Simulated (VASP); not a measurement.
# TiNbC2 (R-3m) in VASP: single point with PBEsol

Aim: the single point of TiNbC2 with PBEsol.

Everything below comes from runs of VASP 6.6.1. Logs are shortened: lines on timing, memory, paths and dates and some standing lists are left out, and cuts for length are marked.

### 1 The cell of the first run

The structure is trigonal, space group R-3m (No. 166). Conventional cell: a = 3.099 Å, b = 3.099 Å, c = 15.135 Å, α = 90.00°, β = 90.00°, γ = 120.00°. Ti (site symmetry -3m) has 6 C at 2.17 Å within 2.9 Å. Nb (site symmetry -3m) has 6 C at 2.21 Å within 2.9 Å. Within 2.9 Å of C (site symmetry 3m) lie 3 Ti at 2.17 Å and 3 Nb at 2.21 Å.

### 2 Single point, PBEsol (strained)

Contents of INCAR:

```
SYSTEM = TiNbC2
  PREC = Accurate
  ENCUT = 520
  EDIFF = 1E-6
  ISMEAR = 0
  SIGMA = 0.1
  LREAL = .FALSE.
  LASPH = .TRUE.
  NELM = 100
  ALGO = Normal
  ISIF = 2
  LWAVE = .FALSE.
  LCHARG = .FALSE.
  GGA = PS
  NBANDS = 24
```

Contents of KPOINTS:

```
Automatic mesh
0
G
  15 15 15
  0 0 0
```

Contents of POSCAR:

```
TiNbC2
1.0
    1.5493622078      0.8945246878      5.0450651277
   -1.5493622078      0.8945246878      5.0450651277
    0.0000000000     -1.7890493755      5.0450651277
Ti Nb C
1 1 2
Direct
    0.5000000000      0.5000000000      0.5000000000
    0.0000000000      0.0000000000      0.0000000000
    0.7524312000      0.7524312000      0.7524312000
    0.2475688000      0.2475688000      0.2475688000
```

Potentials or basis: VASP PAW PBE potentials, release 64 (Ti_sv, Nb_sv, C).

Launch:

```sh
> cat potpaw_PBE.64/Ti_sv/POTCAR potpaw_PBE.64/Nb_sv/POTCAR potpaw_PBE.64/C/POTCAR > POTCAR
> mpirun -np 1 vasp_std > vasp.out
```

OUTCAR:

```text
SYSTEM = TiNbC2
   PREC = Accurate
   ENCUT = 520
   EDIFF = 1E-6
   ISMEAR = 0
   LREAL = .FALSE.
   LASPH = .TRUE.
   NELM = 100
   ISIF = 2
   GGA = PS

 ion  position               nearest neighbor table
   1  0.500  0.500  0.500-   4 2.17   4 2.17   3 2.17   3 2.17   4 2.17   3 2.17
   2  0.000  0.000  0.000-   3 2.21   3 2.21   4 2.21   4 2.21   3 2.21   4 2.21
   3  0.752  0.752  0.752-   1 2.17   1 2.17   1 2.17   2 2.21   2 2.21   2 2.21
   4  0.248  0.248  0.248-   1 2.17   1 2.17   1 2.17   2 2.21   2 2.21   2 2.21

  LATTYP: Found a trigonal (rhomboedric) cell.
 ALAT       =     5.3528851857
 COS(alpha) =     0.8324439723

  Lattice vectors:

 A1 = (   1.5493622078,   0.8945246878,   5.0450651277)
 A2 = (  -1.5493622078,   0.8945246878,   5.0450651277)
 A3 = (   0.0000000000,  -1.7890493755,   5.0450651277)

Analysis of symmetry for initial positions (statically):
=====================================================================
 Subroutine PRICEL returns:
 Original cell was already a primitive cell.

 Routine SETGRP: Setting up the symmetry group for a
 trigonal (rhombohedral) supercell.

 Subroutine GETGRP returns: Found 12 space group operations
 (whereof 12 operations were pure point group operations)
 out of a pool of 12 trial point group operations.

The static configuration has the point symmetry D_3d.

Analysis of symmetry for dynamics (positions and initial velocities):
=====================================================================
 Subroutine PRICEL returns:
 Original cell was already a primitive cell.

 Routine SETGRP: Setting up the symmetry group for a
 trigonal (rhombohedral) supercell.

 Subroutine GETGRP returns: Found 12 space group operations
 (whereof 12 operations were pure point group operations)
 out of a pool of 12 trial point group operations.

The dynamic configuration has the point symmetry D_3d.

 Subroutine INISYM returns: Found 12 space group operations
 (whereof 12 operations are pure point group operations),
 and found     1 'primitive' translations

----------------------------------------------------------------------------------------

                                     Primitive cell

  volume of cell :      41.9530

  direct lattice vectors                    reciprocal lattice vectors
     1.549362208  0.894524688  5.045065128     0.322713435  0.186318689  0.066071166
    -1.549362208  0.894524688  5.045065128    -0.322713435  0.186318689  0.066071166
     0.000000000 -1.789049376  5.045065128     0.000000000 -0.372637377  0.066071166
[... 89 lines left out ...]
   LREAL  =      F    real-space projection
   EDIFFG = 0.1E-04   stopping-criterion for IOM
   NSW    =      0    number of steps for IOM
   IBRION =     -1    ionic relax: 0-MD 1-quasi-New 2-CG
   NFREE  =      0    steps in history (QN), initial steepest desc. (CG)
   ISIF   =      2    stress and relaxation
   ISYM   =      2    0-nonsym 1-usesym 2-fastsym
   POTIM  = 0.5000    time-step for ionic-motion
   TEBEG  =    0.0;   TEEND  =   0.0 temperature during run
   PSTRESS=    0.0 pullay stress
   NELECT =      33.0000    total number of electrons
   NUPDOWN=      -1.0000    fix difference up-down
   EMIN   =  10.00;   EMAX   =-10.00  energy-range for DOS
   EFERMI =   0.00;   METHOD = LEGACY
   ISMEAR =     0;   SIGMA  =   0.10  broadening in eV -4-tet -1-fermi 0-gaus
   EFERMI_NEDOS =   21; number of points for ismear=-14 and -15
   IALGO  =     38    algorithm
   IMIX   =      4    mixing-type and parameters
     AMIX     =   0.40;   BMIX     =  1.00
     AMIX_MAG =   1.60;   BMIX_MAG =  1.00
  volume/ion in A,a.u.               =      10.49        70.78
  Fermi-wavevector in a.u.,A,eV,Ry     =   1.511211  2.855774 31.072414  2.283758
  Thomas-Fermi vector in A             =   2.621298
   LORBIT       =      0    0 simple, 1 ext, 2 COOP (PROOUT), +10 PAW based schemes
   GGA     = PS    functional components
   LHFCALC =     F    Hartree Fock is set to
   AEXX    =    0.0000 exact exchange contribution
   IVDW    =     0    specifies the selected vdW correction
   LEPSILON=     F    determine dielectric tensor
   LRPA    =     F    only Hartree local field effects (RPA)
 non-spin polarized calculation
 Gauss-broadening in eV      SIGMA  =   0.10
  energy-cutoff  :      520.00
  volume of cell :       41.95
 maximum number of plane-waves:      1146
   NGX = 19   NGY = 19   NGZ = 19

 number of electron      33.0000000 magnetization

 Free energy of the ion-electron system (eV)
  ---------------------------------------------------
  ext. energy  EPLUGINS =         0.00000000
  ---------------------------------------------------
  free energy    TOTEN  =       -41.78641181 eV

  energy without entropy =      -41.77882200  energy(sigma->0) =      -41.78261690

 E-fermi :  11.3096     XC(G=0): -13.1351

 val. band max:       11.3061082715   @ k =   0.4000   0.0000  -0.0000
 cond. band min:      11.3172059935   @ k =  -0.3333   0.4000   0.2000
 fundamental gap:      0.0110977220
 Fermi energy:        11.3095655679

 k-point     1 :       0.0000    0.0000    0.0000
  band No.  band energies     occupation
      1     -45.5095      2.00000
      2     -44.0002      2.00000
      3     -22.0171      2.00000
      4     -21.7148      2.00000
      5     -21.7148      2.00000
      6     -20.1572      2.00000
[... 637 lines left out ...]
     23      14.8236      0.00000
     24      15.7970      0.00000

 [... further k-points ...]

------------------------ aborting loop because EDIFF is reached ----------------------------------------

  FORCE on cell =-STRESS in cart. coord.  units (eV):
  Direction    XX          YY          ZZ          XY          YZ          ZX
  --------------------------------------------------------------------------------------
  -------------------------------------------------------------------------------------
  Total       -0.1963215     -0.1963215     -0.1687562      0.0000000     -0.0000000      0.0000000
  in kB       -7.4974755     -7.4974755     -6.4447630      0.0000000     -0.0000000      0.0000000
  external PRESSURE =      -7.1465713 kB  Pullay stress =       0.0000000 kB

 VOLUME and BASIS-vectors are now :
 -----------------------------------------------------------------------------
  energy-cutoff  :      520.00
  volume of cell :       41.95
      direct lattice vectors                 reciprocal lattice vectors
     1.549362208  0.894524688  5.045065128     0.322713435  0.186318689  0.066071166
    -1.549362208  0.894524688  5.045065128    -0.322713435  0.186318689  0.066071166
     0.000000000 -1.789049376  5.045065128     0.000000000 -0.372637377  0.066071166

 POSITION                                       TOTAL-FORCE (eV/Angst)
 -----------------------------------------------------------------------------------
      0.00000      0.00000      7.56760         0.000000      0.000000      0.000000
      0.00000      0.00000      0.00000         0.000000      0.000000      0.000000
      0.00000      0.00000     11.38819         0.000000     -0.000000     -0.147906
      0.00000      0.00000      3.74700         0.000000      0.000000      0.147906
 -----------------------------------------------------------------------------------
    total drift:                                0.000000      0.000000     -0.000000

  FREE ENERGIE OF THE ION-ELECTRON SYSTEM (eV)
  ---------------------------------------------------
  free  energy   TOTEN  =       -41.7864118115 eV

  energy  without entropy=      -41.7788219965  energy(sigma->0) =      -41.78261690
```

OSZICAR:

```text
N       E                     dE             d eps       ncg     rms          rms(c)
DAV:   1     0.369369900099E+03    0.36937E+03   -0.16558E+04 16512   0.156E+03
DAV:   2    -0.114029074900E+02   -0.38077E+03   -0.36159E+03 17992   0.519E+02
DAV:   3    -0.482360058875E+02   -0.36833E+02   -0.35545E+02 28264   0.140E+02
DAV:   4    -0.506364347403E+02   -0.24004E+01   -0.23914E+01 22504   0.307E+01
DAV:   5    -0.507308613081E+02   -0.94427E-01   -0.94398E-01 24800   0.577E+00    0.229E+01
DAV:   6    -0.420867959604E+02    0.86441E+01   -0.43155E+01 22008   0.563E+01    0.732E+00
DAV:   7    -0.420028936338E+02    0.83902E-01   -0.84107E+00 20744   0.255E+01    0.629E+00
DAV:   8    -0.418080607157E+02    0.19483E+00   -0.78093E-01 24208   0.106E+01    0.397E+00
DAV:   9    -0.417935152289E+02    0.14545E-01   -0.29692E-01 24008   0.506E+00    0.104E+00
DAV:  10    -0.417859824401E+02    0.75328E-02   -0.79767E-02 24264   0.293E+00    0.352E-01
DAV:  11    -0.417865618993E+02   -0.57946E-03   -0.81903E-03 19272   0.653E-01    0.185E-01
DAV:  12    -0.417864275696E+02    0.13433E-03   -0.11267E-03 24864   0.282E-01    0.718E-02
DAV:  13    -0.417864202179E+02    0.73517E-05   -0.32301E-04 24280   0.166E-01    0.374E-02
DAV:  14    -0.417864122640E+02    0.79539E-05   -0.42955E-05 22024   0.574E-02    0.709E-03
DAV:  15    -0.417864118115E+02    0.45247E-06   -0.20227E-06 17776   0.114E-02
   1 F= -.41786412E+02 E0= -.41782617E+02  d E =-.758981E-02
```

stdout:

```text
POSCAR found type information on POSCAR TiNbC
 POSCAR found :  3 types and       4 ions
 scaLAPACK will be used
 -----------------------------------------------------------------------------
|                                                                             |
|                                                                             |
|     You enforced a specific xc type in the INCAR file but a different       |
|     I HOPE YOU KNOW WHAT YOU ARE DOING!                                     |
|                                                                             |
 -----------------------------------------------------------------------------

 LDA part: xc-table for (Slater+PW92), standard interpolation
 POSCAR, INCAR and KPOINTS ok, starting setup
 FFT: planning ... GRIDC
 FFT: planning ... GRID_SOFT
 FFT: planning ... GRID
 WAVECAR not read
 entering main loop
```

Wall time 11 min (1 thread of Intel Xeon Platinum 8488C (Sapphire Rapids), shared host); peak memory 0.51 GiB.

Results:

* Free energy: -41.7864 eV
* Pressure: -0.7 GPa
* Largest force: 0.148 eV/Å
* Band gap on the k mesh: zero (an odd number of electrons rules out a gap without spin polarisation)

Forces on the atoms (eV/Å):
```
Ti   0.000  0.000  0.000
Nb   0.000  0.000  0.000
C    0.000  0.000 -0.148
C    0.000  0.000  0.148
```

Stress tensor (GPa, compression positive):
```
-0.75  0.00  0.00
 0.00 -0.75  0.00
 0.00  0.00 -0.64
```

Caveat: the cell differs from its parent crystal (strained); the PAW data sets were made with another functional, which shifts forces and pressure a little.
